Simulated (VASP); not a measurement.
# MnSe (F-43m) in VASP: single point with LDA

Aim: the single point of MnSe with LDA.

Everything below comes from runs of VASP 6.6.1. Logs are shortened: lines on timing, memory, paths and dates and some standing lists are left out, and cuts for length are marked.

### 1 The cell of the first run

The structure is cubic, space group F-43m (No. 216). The conventional cell has a = 5.921 Å, b = 5.921 Å, c = 5.921 Å, α = 90.00°, β = 90.00°, γ = 90.00°. Mn (site symmetry -43m) has 4 Se at 2.56 Å within 3.4 Å. Se (site symmetry -43m) has 4 Mn at 2.56 Å within 3.4 Å.

### 2 Single point, LDA, collinear spin, ferromagnetic start

Contents of INCAR:

```
SYSTEM = MnSe
PREC     = Accurate       ! precision mode
ENCUT    = 520            ! plane-wave cutoff, eV
EDIFF    = 1E-6           ! SCF threshold, eV
ISMEAR   = -1             ! smearing method
SIGMA    = 0.08           ! smearing width, eV
LREAL    = .FALSE.        ! projectors in reciprocal space
LASPH    = .TRUE.         ! aspherical terms in the spheres
NELM     = 150            ! most SCF steps
ALGO     = Normal         ! electronic algorithm
ISIF     = 2              ! what is computed and relaxed
LWAVE    = .FALSE.        ! write WAVECAR
LCHARG   = .TRUE.         ! write CHGCAR
ISPIN    = 2              ! spin polarisation
MAGMOM   = 4 0            ! initial moments
LORBIT   = 11             ! projections on sites
LMAXMIX  = 4              ! l up to which the mixer works
LELF     = .TRUE.         ! ELF
LVHAR    = .TRUE.       
NBANDS   = 20             ! bands
```

Contents of KPOINTS:

```
regular mesh
0
G
  14 14 14
  0 0 0
```

Contents of POSCAR:

```
MnSe
1.0
    0.0000000000      2.9605396532      2.9605396532
    2.9605396532      0.0000000000      2.9605396532
    2.9605396532      2.9605396532      0.0000000000
Mn Se
1 1
Direct
    0.0000000000      0.0000000000      0.0000000000
    0.7500000000      0.7500000000      0.7500000000
```

Potentials or basis: VASP PAW LDA potentials, release 64 (Mn_pv, Se).

Run with:

```sh
$ cat potpaw_LDA.64/Mn_pv/POTCAR potpaw_LDA.64/Se/POTCAR > POTCAR
$ mpirun -np 1 vasp_std > vasp.out
```

OUTCAR:

```text
SYSTEM = MnSe
   PREC = Accurate
   ENCUT = 520
   EDIFF = 1E-6
   ISMEAR = -1
   LREAL = .FALSE.
   LASPH = .TRUE.
   NELM = 150
   ISIF = 2
   ISPIN = 2
   LORBIT = 11

 ion  position               nearest neighbor table
   1  0.000  0.000  0.000-   2 2.56   2 2.56   2 2.56   2 2.56
   2  0.750  0.750  0.750-   1 2.56   1 2.56   1 2.56   1 2.56

  LATTYP: Found a face centered cubic cell.
 ALAT       =     5.9210793064

  Lattice vectors:

 A1 = (   0.0000000000,   2.9605396532,   2.9605396532)
 A2 = (   2.9605396532,   0.0000000000,   2.9605396532)
 A3 = (   2.9605396532,   2.9605396532,   0.0000000000)

Analysis of symmetry for initial positions (statically):
=====================================================================
 Subroutine PRICEL returns:
 Original cell was already a primitive cell.

 Routine SETGRP: Setting up the symmetry group for a
 face centered cubic supercell.

 Subroutine GETGRP returns: Found 24 space group operations
 (whereof 24 operations were pure point group operations)
 out of a pool of 48 trial point group operations.

The static configuration has the point symmetry T_d .

Analysis of symmetry for dynamics (positions and initial velocities):
=====================================================================
 Subroutine PRICEL returns:
 Original cell was already a primitive cell.

 Routine SETGRP: Setting up the symmetry group for a
 face centered cubic supercell.

 Subroutine GETGRP returns: Found 24 space group operations
 (whereof 24 operations were pure point group operations)
 out of a pool of 48 trial point group operations.

The dynamic configuration has the point symmetry T_d .

Analysis of structural, dynamic, and magnetic symmetry:
=====================================================================
 Subroutine PRICEL returns:
 Original cell was already a primitive cell.

 Routine SETGRP: Setting up the symmetry group for a
 face centered cubic supercell.

 Subroutine GETGRP returns: Found 24 space group operations
 (whereof 24 operations were pure point group operations)
 out of a pool of 48 trial point group operations.

The overall configuration has the point symmetry T_d .

 Subroutine INISYM returns: Found 24 space group operations
 (whereof 24 operations are pure point group operations),
 and found     1 'primitive' translations

----------------------------------------------------------------------------------------

                                     Primitive cell

  volume of cell :      51.8970

  direct lattice vectors                    reciprocal lattice vectors
     0.000000000  2.960539653  2.960539653    -0.168888128  0.168888128  0.168888128
     2.960539653  0.000000000  2.960539653     0.168888128 -0.168888128  0.168888128
     2.960539653  2.960539653  0.000000000     0.168888128  0.168888128 -0.168888128

  length of vectors
     4.186835329  4.186835329  4.186835329     0.292522819  0.292522819  0.292522819

  position of ions in fractional coordinates (direct lattice)
     0.000000000  0.000000000  0.000000000
     0.750000000  0.750000000  0.750000000

  ion indices of the primitive-cell ions
   primitive index   ion index
                 1           1
                 2           2

----------------------------------------------------------------------------------------

 KPOINTS: regular mesh

Automatic generation of k-mesh.
 Grid dimensions read from file:
 generate k-points for:   14   14   14

 Generating k-lattice:

  Cartesian coordinates                     Fractional coordinates (reciprocal lattice)
    -0.012063438  0.012063438  0.012063438     0.071428571  0.000000000  0.000000000
     0.012063438 -0.012063438  0.012063438     0.000000000  0.071428571  0.000000000
     0.012063438  0.012063438 -0.012063438     0.000000000  0.000000000  0.071428571

  Length of vectors
     0.020894487  0.020894487  0.020894487

  Shift w.r.t. Gamma in fractional coordinates (k-lattice)
     0.000000000  0.000000000  0.000000000

 Subroutine IBZKPT returns following result:
 ===========================================

 Found    104 irreducible k-points:

 Following reciprocal coordinates:
            Coordinates               Weight
  0.000000  0.000000  0.000000      1.000000
  0.071429  0.000000  0.000000      8.000000
  0.142857  0.000000  0.000000      8.000000
  0.214286  0.000000  0.000000      8.000000
  0.285714  0.000000  0.000000      8.000000
  0.357143  0.000000  0.000000      8.000000
[... 16 lines left out ...]
  0.214286  0.142857  0.000000     24.000000
  0.285714  0.142857  0.000000     24.000000
 [... further k-points ...]
   k-points           NKPTS =    104   k-points in BZ     NKDIM =    104   number of bands    NBANDS=     20
   number of dos      NEDOS =    301   number of ions     NIONS =      2
   total plane-waves  NPLWV =  32768
   dimension x,y,z NGX =    32 NGY =   32 NGZ =   32
   dimension x,y,z NGXF=    64 NGYF=   64 NGZF=   64
   ions per type =               1   1
   NGX,Y,Z   is equivalent  to a cutoff of  12.71, 12.71, 12.71 a.u.
   NGXF,Y,Z  is equivalent  to a cutoff of  25.41, 25.41, 25.41 a.u.
 SYSTEM =  MnSe
   PREC   = accura    normal or accurate (medium, high low for compatibility)
   ISTART =      0    job   : 0-new  1-cont  2-samecut
   ICHARG =      2    charge: 1-file 2-atom 10-const
   ISPIN  =      2    spin polarized calculation?
   LNONCOLLINEAR =      F non collinear calculations
   LSORBIT =      F    spin-orbit coupling
   LASPH  =      T    aspherical Exc in radial PAW
   ENCUT  =  520.0 eV  38.22 Ry    6.18 a.u.   7.78  7.78  7.78*2*pi/ulx,y,z
   NELM   =    150;   NELMIN=  2; NELMDL= -5     # of ELM steps
   EDIFF  = 0.1E-05   stopping-criterion for ELM
   LREAL  =      F    real-space projection
   EDIFFG = 0.1E-04   stopping-criterion for IOM
   NSW    =      0    number of steps for IOM
   IBRION =     -1    ionic relax: 0-MD 1-quasi-New 2-CG
   NFREE  =      0    steps in history (QN), initial steepest desc. (CG)
   ISIF   =      2    stress and relaxation
   ISYM   =      2    0-nonsym 1-usesym 2-fastsym
   POTIM  = 0.5000    time-step for ionic-motion
   TEBEG  =    0.0;   TEEND  =   0.0 temperature during run
   PSTRESS=    0.0 pullay stress
   NELECT =      19.0000    total number of electrons
   NUPDOWN=      -1.0000    fix difference up-down
   EMIN   =  10.00;   EMAX   =-10.00  energy-range for DOS
   EFERMI =   0.00;   METHOD = LEGACY
   ISMEAR =    -1;   SIGMA  =   0.08  broadening in eV -4-tet -1-fermi 0-gaus
   EFERMI_NEDOS =   21; number of points for ismear=-14 and -15
   IALGO  =     38    algorithm
   IMIX   =      4    mixing-type and parameters
     AMIX     =   0.40;   BMIX     =  1.00
     AMIX_MAG =   1.60;   BMIX_MAG =  1.00
  volume/ion in A,a.u.               =      25.95       175.11
  Fermi-wavevector in a.u.,A,eV,Ry     =   1.171148  2.213149 18.661586  1.371588
  Thomas-Fermi vector in A             =   2.307596
   LORBIT       =     11    0 simple, 1 ext, 2 COOP (PROOUT), +10 PAW based schemes
   GGA     = CA    functional components
   LHFCALC =     F    Hartree Fock is set to
   AEXX    =    0.0000 exact exchange contribution
   IVDW    =     0    specifies the selected vdW correction
   LEPSILON=     F    determine dielectric tensor
   LRPA    =     F    only Hartree local field effects (RPA)
 spin polarized calculation
  energy-cutoff  :      520.00
  volume of cell :       51.90
 maximum number of plane-waves:      1416
   NGX = 15   NGY = 15   NGZ = 15

 number of electron      18.9999994 magnetization       4.8243703

 Free energy of the ion-electron system (eV)
  ---------------------------------------------------
  ext. energy  EPLUGINS =         0.00000000
  ---------------------------------------------------
  free energy    TOTEN  =       -13.89664413 eV

  energy without entropy =      -13.87291443  energy(sigma->0) =      -13.88477928

 E-fermi :   3.0776     XC(G=0):  -9.2796

 val. band max:        3.0151407876   @ k =   0.2857   0.1429   0.0714
 cond. band min:       3.0861095354   @ k =   0.2143   0.0714   0.0000
 fundamental gap:      0.0709687478
 Fermi energy:         3.0776023037

 spin component 1

 k-point     1 :       0.0000    0.0000    0.0000
  band No.  band energies     occupation
      1     -46.9808      1.00000
      2     -46.9808      1.00000
      3     -46.9808      1.00000
      4     -10.5150      1.00000
      5      -1.1690      1.00000
      6      -1.1690      1.00000
[... 12 lines left out ...]
     19      13.6882      0.00000
     20      14.5237      0.00000
[... 507 lines left out ...]
 k-point    24 :       0.2857    0.1429    0.0000
  band No.  band energies     occupation
      1     -46.9816      1.00000
      2     -46.9810      1.00000
      3     -46.9810      1.00000
      4     -10.2121      1.00000
      5      -1.6829      1.00000
      6      -1.0485      1.00000
[... 12 lines left out ...]
     19      14.2959      0.00000
     20      16.7029      0.00000

 [... further k-points ...]

 spin component 2

 k-point     1 :       0.0000    0.0000    0.0000
  band No.  band energies     occupation
      1     -42.8532      1.00000
      2     -42.8532      1.00000
      3     -42.8532      1.00000
      4     -10.2660      1.00000
      5       0.3852      1.00000
      6       0.3852      1.00000
[... 12 lines left out ...]
     19      14.5523      0.00000
     20      15.1980      0.00000
[... 507 lines left out ...]
 k-point    24 :       0.2857    0.1429    0.0000
  band No.  band energies     occupation
      1     -42.8544      1.00000
      2     -42.8535      1.00000
      3     -42.8535      1.00000
      4      -9.9783      1.00000
      5      -0.7268      1.00000
      6       0.3334      1.00000
[... 12 lines left out ...]
     19      15.0259      0.00000
     20      17.5699      0.00000

 [... further k-points ...]

------------------------ aborting loop because EDIFF is reached ----------------------------------------

  FORCE on cell =-STRESS in cart. coord.  units (eV):
  Direction    XX          YY          ZZ          XY          YZ          ZX
  --------------------------------------------------------------------------------------
  -------------------------------------------------------------------------------------
  Total       -1.7116166     -1.7116166     -1.7116166     -0.0000000     -0.0000000     -0.0000000
  in kB      -52.8414135    -52.8414135    -52.8414135     -0.0000000     -0.0000000     -0.0000000
  external PRESSURE =     -52.8414135 kB  Pullay stress =       0.0000000 kB

 VOLUME and BASIS-vectors are now :
 -----------------------------------------------------------------------------
  energy-cutoff  :      520.00
  volume of cell :       51.90
      direct lattice vectors                 reciprocal lattice vectors
     0.000000000  2.960539653  2.960539653    -0.168888128  0.168888128  0.168888128
     2.960539653  0.000000000  2.960539653     0.168888128 -0.168888128  0.168888128
     2.960539653  2.960539653  0.000000000     0.168888128  0.168888128 -0.168888128

 POSITION                                       TOTAL-FORCE (eV/Angst)
 -----------------------------------------------------------------------------------
      0.00000      0.00000      0.00000        -0.000000     -0.000000     -0.000000
      4.44081      4.44081      4.44081         0.000000      0.000000      0.000000
 -----------------------------------------------------------------------------------
    total drift:                                0.000000      0.000000     -0.000000

  FREE ENERGIE OF THE ION-ELECTRON SYSTEM (eV)
  ---------------------------------------------------
  free  energy   TOTEN  =       -13.8966441254 eV

  energy  without entropy=      -13.8729144279  energy(sigma->0) =      -13.88477928

 total charge

# of ion       s       p       d       tot
------------------------------------------
    1        0.265   6.185   4.917  11.367
    2        1.441   2.407   0.028   3.876
--------------------------------------------------
tot          1.706   8.592   4.945  15.243

 magnetization (x)

# of ion       s       p       d       tot
------------------------------------------
    1        0.047   0.055   4.135   4.237
    2        0.010   0.064   0.018   0.092
--------------------------------------------------
tot          0.058   0.119   4.152   4.329
```

Run time: 2.4 min. Hardware: 1 thread of Intel Xeon Platinum 8488C (Sapphire Rapids), shared host; peak memory 0.28 GiB.

What came out:

- Free energy: -13.8966 eV
- Pressure: -5.3 GPa
- Net moment: 4.82 μB per cell
- Site moments: Mn +4.24; Se +0.09 μB
- Valence electrons inside the program's atomic spheres: Mn 11.37; Se 3.88

Caveat: the cell stands under tension; a cell with one magnetic atom can't hold antiferromagnetic order, which such compounds often take; semilocal functionals often make such compounds metallic where correlation or magnetic order opens a gap, which also shifts bond lengths.
